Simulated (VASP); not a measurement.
# BiBrO (P4/nmm) in VASP: single point with PBEsol

Aim: the single point of BiBrO with PBEsol.

Everything below comes from runs of VASP 6.6.1. Logs are shortened: lines on timing, memory, paths and dates and some standing lists are left out, and cuts for length are marked.

## (1) The cell of the first run

It takes space group P4/nmm (No. 129, tetragonal). Conventional cell: a = 3.906 Å, b = 3.906 Å, c = 8.281 Å, α = 90.00°, β = 90.00°, γ = 90.00°. Within 3.2 Å of Bi (site symmetry 4mm) lie 4 O at 2.32 Å and 4 Br at 3.16 Å. Br (site symmetry 4mm) has 6 Bi at 3.16 to 4.23 Å and 4 O at 3.41 Å and 8 Br at 3.85 to 3.91 Å within 4.3 Å. O (site symmetry -4m2) has 4 Bi at 2.32 Å and 4 O at 2.76 Å within 3.1 Å.

## (2) Single point, PBEsol

File POSCAR:

```
BiBrO
1.0
    3.9059838519      0.0000000000      0.0000000000
    0.0000000000      3.9059838519      0.0000000000
    0.0000000000      0.0000000000      8.2811144831
Bi Br O
2 2 2
Direct
    0.0000000000      0.5000000000      0.1513860831
    0.5000000000      0.0000000000      0.8486139169
    0.0000000000      0.5000000000      0.6621620516
    0.5000000000      0.0000000000      0.3378379484
    0.0000000000      0.0000000000      0.0000000000
    0.5000000000      0.5000000000      0.0000000000
```

File INCAR.step1:

```
  PREC = Accurate
  ENCUT = 520
  EDIFF = 1E-6
  ISMEAR = 0
  SIGMA = 0.02
  LREAL = False
  LASPH = True
  NELM = 100
  ALGO = Normal
  ISIF = 2
  LWAVE = False
  LCHARG = True
  GGA = PS
  NBANDS = 37
```

File KPOINTS.step1:

```
Automatic mesh
0
Gamma
  8 8 4
```

File INCAR.step2:

```
  PREC = Accurate
  ENCUT = 520
  EDIFF = 1E-6
  ISMEAR = -5
  SIGMA = 0.02
  LREAL = False
  LASPH = True
  NELM = 100
  ALGO = Normal
  ISIF = 2
  LWAVE = False
  LCHARG = False
  GGA = PS
  LORBIT = 11
  NEDOS = 2001
  ICHARG = 11
```

File KPOINTS.step2:

```
Automatic mesh
0
Gamma
  12 12 6
```

Potentials or basis: VASP PAW PBE potentials, release 64 (Bi_d, Br, O).

Launch:

```sh
$ cat potpaw_PBE.64/Bi_d/POTCAR potpaw_PBE.64/Br/POTCAR potpaw_PBE.64/O/POTCAR > POTCAR
$ cp INCAR.step1 INCAR
$ cp KPOINTS.step1 KPOINTS
$ mpirun -np 1 vasp_std > vasp.out
$ cp INCAR.step2 INCAR
$ cp KPOINTS.step2 KPOINTS
$ mpirun -np 1 vasp_std > vasp.out
```

OUTCAR:

```text
PREC = Accurate
   ENCUT = 520
   EDIFF = 1E-6
   ISMEAR = -5
   LREAL = False
   LASPH = True
   NELM = 100
   ISIF = 2
   GGA = PS
   LORBIT = 11
   ICHARG = 11

 ion  position               nearest neighbor table
   1  0.000  0.500  0.151-   5 2.32   6 2.32   5 2.32   6 2.32   4 3.16   4 3.16   4 3.16   4 3.16
                             2 3.73   2 3.73   2 3.73   2 3.73
   2  0.500  0.000  0.849-   5 2.32   6 2.32   6 2.32   5 2.32   3 3.16   3 3.16   3 3.16   3 3.16
                             1 3.73   1 3.73   1 3.73   1 3.73
   3  0.000  0.500  0.662-   2 3.16   2 3.16   2 3.16   2 3.16
   4  0.500  0.000  0.338-   1 3.16   1 3.16   1 3.16   1 3.16
   5  0.000  0.000  0.000-   1 2.32   2 2.32   1 2.32   2 2.32
   6  0.500  0.500  0.000-   1 2.32   2 2.32   2 2.32   1 2.32

  LATTYP: Found a simple tetragonal cell.
 ALAT       =     3.9059838519
 C/A-ratio  =     2.1201097590

  Lattice vectors:

 A1 = (   3.9059838519,   0.0000000000,   0.0000000000)
 A2 = (   0.0000000000,   3.9059838519,   0.0000000000)
 A3 = (   0.0000000000,   0.0000000000,   8.2811144831)

Analysis of symmetry for initial positions (statically):
=====================================================================
 Subroutine PRICEL returns:
 Original cell was already a primitive cell.

 Routine SETGRP: Setting up the symmetry group for a
 simple tetragonal supercell.

 Subroutine GETGRP returns: Found 16 space group operations
 (whereof  8 operations were pure point group operations)
 out of a pool of 16 trial point group operations.

The static configuration has the point symmetry D_2d.
 The point group associated with its full space group is D_4h.

Analysis of symmetry for dynamics (positions and initial velocities):
=====================================================================
 Subroutine PRICEL returns:
 Original cell was already a primitive cell.

 Routine SETGRP: Setting up the symmetry group for a
 simple tetragonal supercell.

 Subroutine GETGRP returns: Found 16 space group operations
 (whereof  8 operations were pure point group operations)
 out of a pool of 16 trial point group operations.

The dynamic configuration has the point symmetry D_2d.
 The point group associated with its full space group is D_4h.

 Subroutine INISYM returns: Found 16 space group operations
 (whereof  8 operations are pure point group operations),
 and found     1 'primitive' translations

----------------------------------------------------------------------------------------

[... 117 lines left out ...]
   ISMEAR =    -5;   SIGMA  =   0.02  broadening in eV -4-tet -1-fermi 0-gaus
   EFERMI_NEDOS =   21; number of points for ismear=-14 and -15
   IALGO  =     38    algorithm
   IMIX   =      4    mixing-type and parameters
     AMIX     =   0.40;   BMIX     =  1.00
     AMIX_MAG =   1.60;   BMIX_MAG =  1.00
  volume/ion in A,a.u.               =      21.06       142.10
  Fermi-wavevector in a.u.,A,eV,Ry     =   1.248210  2.358775 21.198256  1.558028
  Thomas-Fermi vector in A             =   2.382307
   LORBIT       =     11    0 simple, 1 ext, 2 COOP (PROOUT), +10 PAW based schemes
   GGA     = PS    functional components
   LHFCALC =     F    Hartree Fock is set to
   AEXX    =    0.0000 exact exchange contribution
   IVDW    =     0    specifies the selected vdW correction
   LEPSILON=     F    determine dielectric tensor
   LRPA    =     F    only Hartree local field effects (RPA)
 non-spin polarized calculation
 Fermi weights with tetrahedron method with Bloechl corrections
  energy-cutoff  :      520.00
  volume of cell :      126.34
 maximum number of plane-waves:      3428
 NGX is ok and might be reduce to    30

 number of electron      56.0000005 magnetization

 Free energy of the ion-electron system (eV)
  ---------------------------------------------------
  ext. energy  EPLUGINS =         0.00000000
  ---------------------------------------------------
  free energy    TOTEN  =       -29.79717145 eV

  energy without entropy =      -29.79717145  energy(sigma->0) =      -29.79717145

 E-fermi :   3.9187     XC(G=0): -10.1168

 val. band max:        3.9049496460   @ k =   0.4167   0.0000   0.5000
 cond. band min:       6.0235924399   @ k =   0.0000   0.0000   0.5000
 fundamental gap:      2.1186427939
 Fermi energy:         3.9186562523

 k-point     1 :       0.0000    0.0000    0.0000
  band No.  band energies     occupation
      1     -18.2133      2.00000
      2     -18.0186      2.00000
      3     -18.0186      2.00000
      4     -18.0065      2.00000
      5     -18.0052      2.00000
      6     -17.9730      2.00000
[... 853 lines left out ...]
     32       9.1466      0.00000
     33      10.1561      0.00000

 [... further k-points ...]

------------------------ aborting loop because EDIFF is reached ----------------------------------------

  FORCE on cell =-STRESS in cart. coord.  units (eV):
  Direction    XX          YY          ZZ          XY          YZ          ZX
  --------------------------------------------------------------------------------------
  -------------------------------------------------------------------------------------
  Total        0.0752462      0.0752462      0.0887931      0.0000000      0.0000000      0.0000000
  in kB        0.9542131      0.9542131      1.1260041      0.0000000      0.0000000      0.0000000
  external PRESSURE =       1.0114768 kB  Pullay stress =       0.0000000 kB

 VOLUME and BASIS-vectors are now :
 -----------------------------------------------------------------------------
  energy-cutoff  :      520.00
  volume of cell :      126.34
      direct lattice vectors                 reciprocal lattice vectors
     3.905983852  0.000000000  0.000000000     0.256017443  0.000000000  0.000000000
     0.000000000  3.905983852  0.000000000     0.000000000  0.256017443  0.000000000
     0.000000000  0.000000000  8.281114483     0.000000000  0.000000000  0.120756693

 POSITION                                       TOTAL-FORCE (eV/Angst)
 -----------------------------------------------------------------------------------
      0.00000      1.95299      1.25365         0.000000      0.000000      0.048441
      1.95299      0.00000      7.02747        -0.000000      0.000000     -0.048441
      0.00000      1.95299      5.48344        -0.000000     -0.000000     -0.002928
      1.95299      0.00000      2.79767        -0.000000      0.000000      0.002928
      0.00000      0.00000      0.00000        -0.000000      0.000000      0.000000
      1.95299      1.95299      0.00000        -0.000000     -0.000000      0.000000
 -----------------------------------------------------------------------------------
    total drift:                                0.000000      0.000000      0.000000

  FREE ENERGIE OF THE ION-ELECTRON SYSTEM (eV)
  ---------------------------------------------------
  free  energy   TOTEN  =       -29.7971714513 eV

  energy  without entropy=      -29.7971714513  energy(sigma->0) =      -29.79717145

 total charge

# of ion       s       p       d       tot
------------------------------------------
    1        1.638   0.863  10.016  12.517
    2        1.638   0.863  10.016  12.517
    3        1.608   3.217   0.012   4.837
    4        1.608   3.217   0.012   4.837
    5        1.573   3.394   0.000   4.967
    6        1.573   3.394   0.000   4.967
--------------------------------------------------
tot          9.639  14.947  20.054  44.640
```

OUTCAR.step1:

```text
PREC = Accurate
   ENCUT = 520
   EDIFF = 1E-6
   ISMEAR = 0
   LREAL = False
[... 1202 lines left out ...]
      0.00000      1.95299      5.48344         0.000000     -0.000000     -0.003144
      1.95299      0.00000      2.79767         0.000000      0.000000      0.003144
      0.00000      0.00000      0.00000         0.000000      0.000000     -0.000000
      1.95299      1.95299      0.00000        -0.000000     -0.000000     -0.000000
 -----------------------------------------------------------------------------------
    total drift:                                0.000000      0.000000      0.000000

  FREE ENERGIE OF THE ION-ELECTRON SYSTEM (eV)
  ---------------------------------------------------
  free  energy   TOTEN  =       -29.7971273746 eV

  energy  without entropy=      -29.7971273746  energy(sigma->0) =      -29.79712737
```

It took 6.5 min on 1 thread of Oxide Virtual Turin-like, shared host; peak memory 0.48 GiB.

Results:

```
Valence electrons inside the program's atomic spheres : Bi 12.52; Br 4.84; O 4.97
```

Caveat: the PAW data sets were made with another functional, which shifts forces and pressure a little; spin-orbit coupling is left out, which moves the levels of the heavy elements.
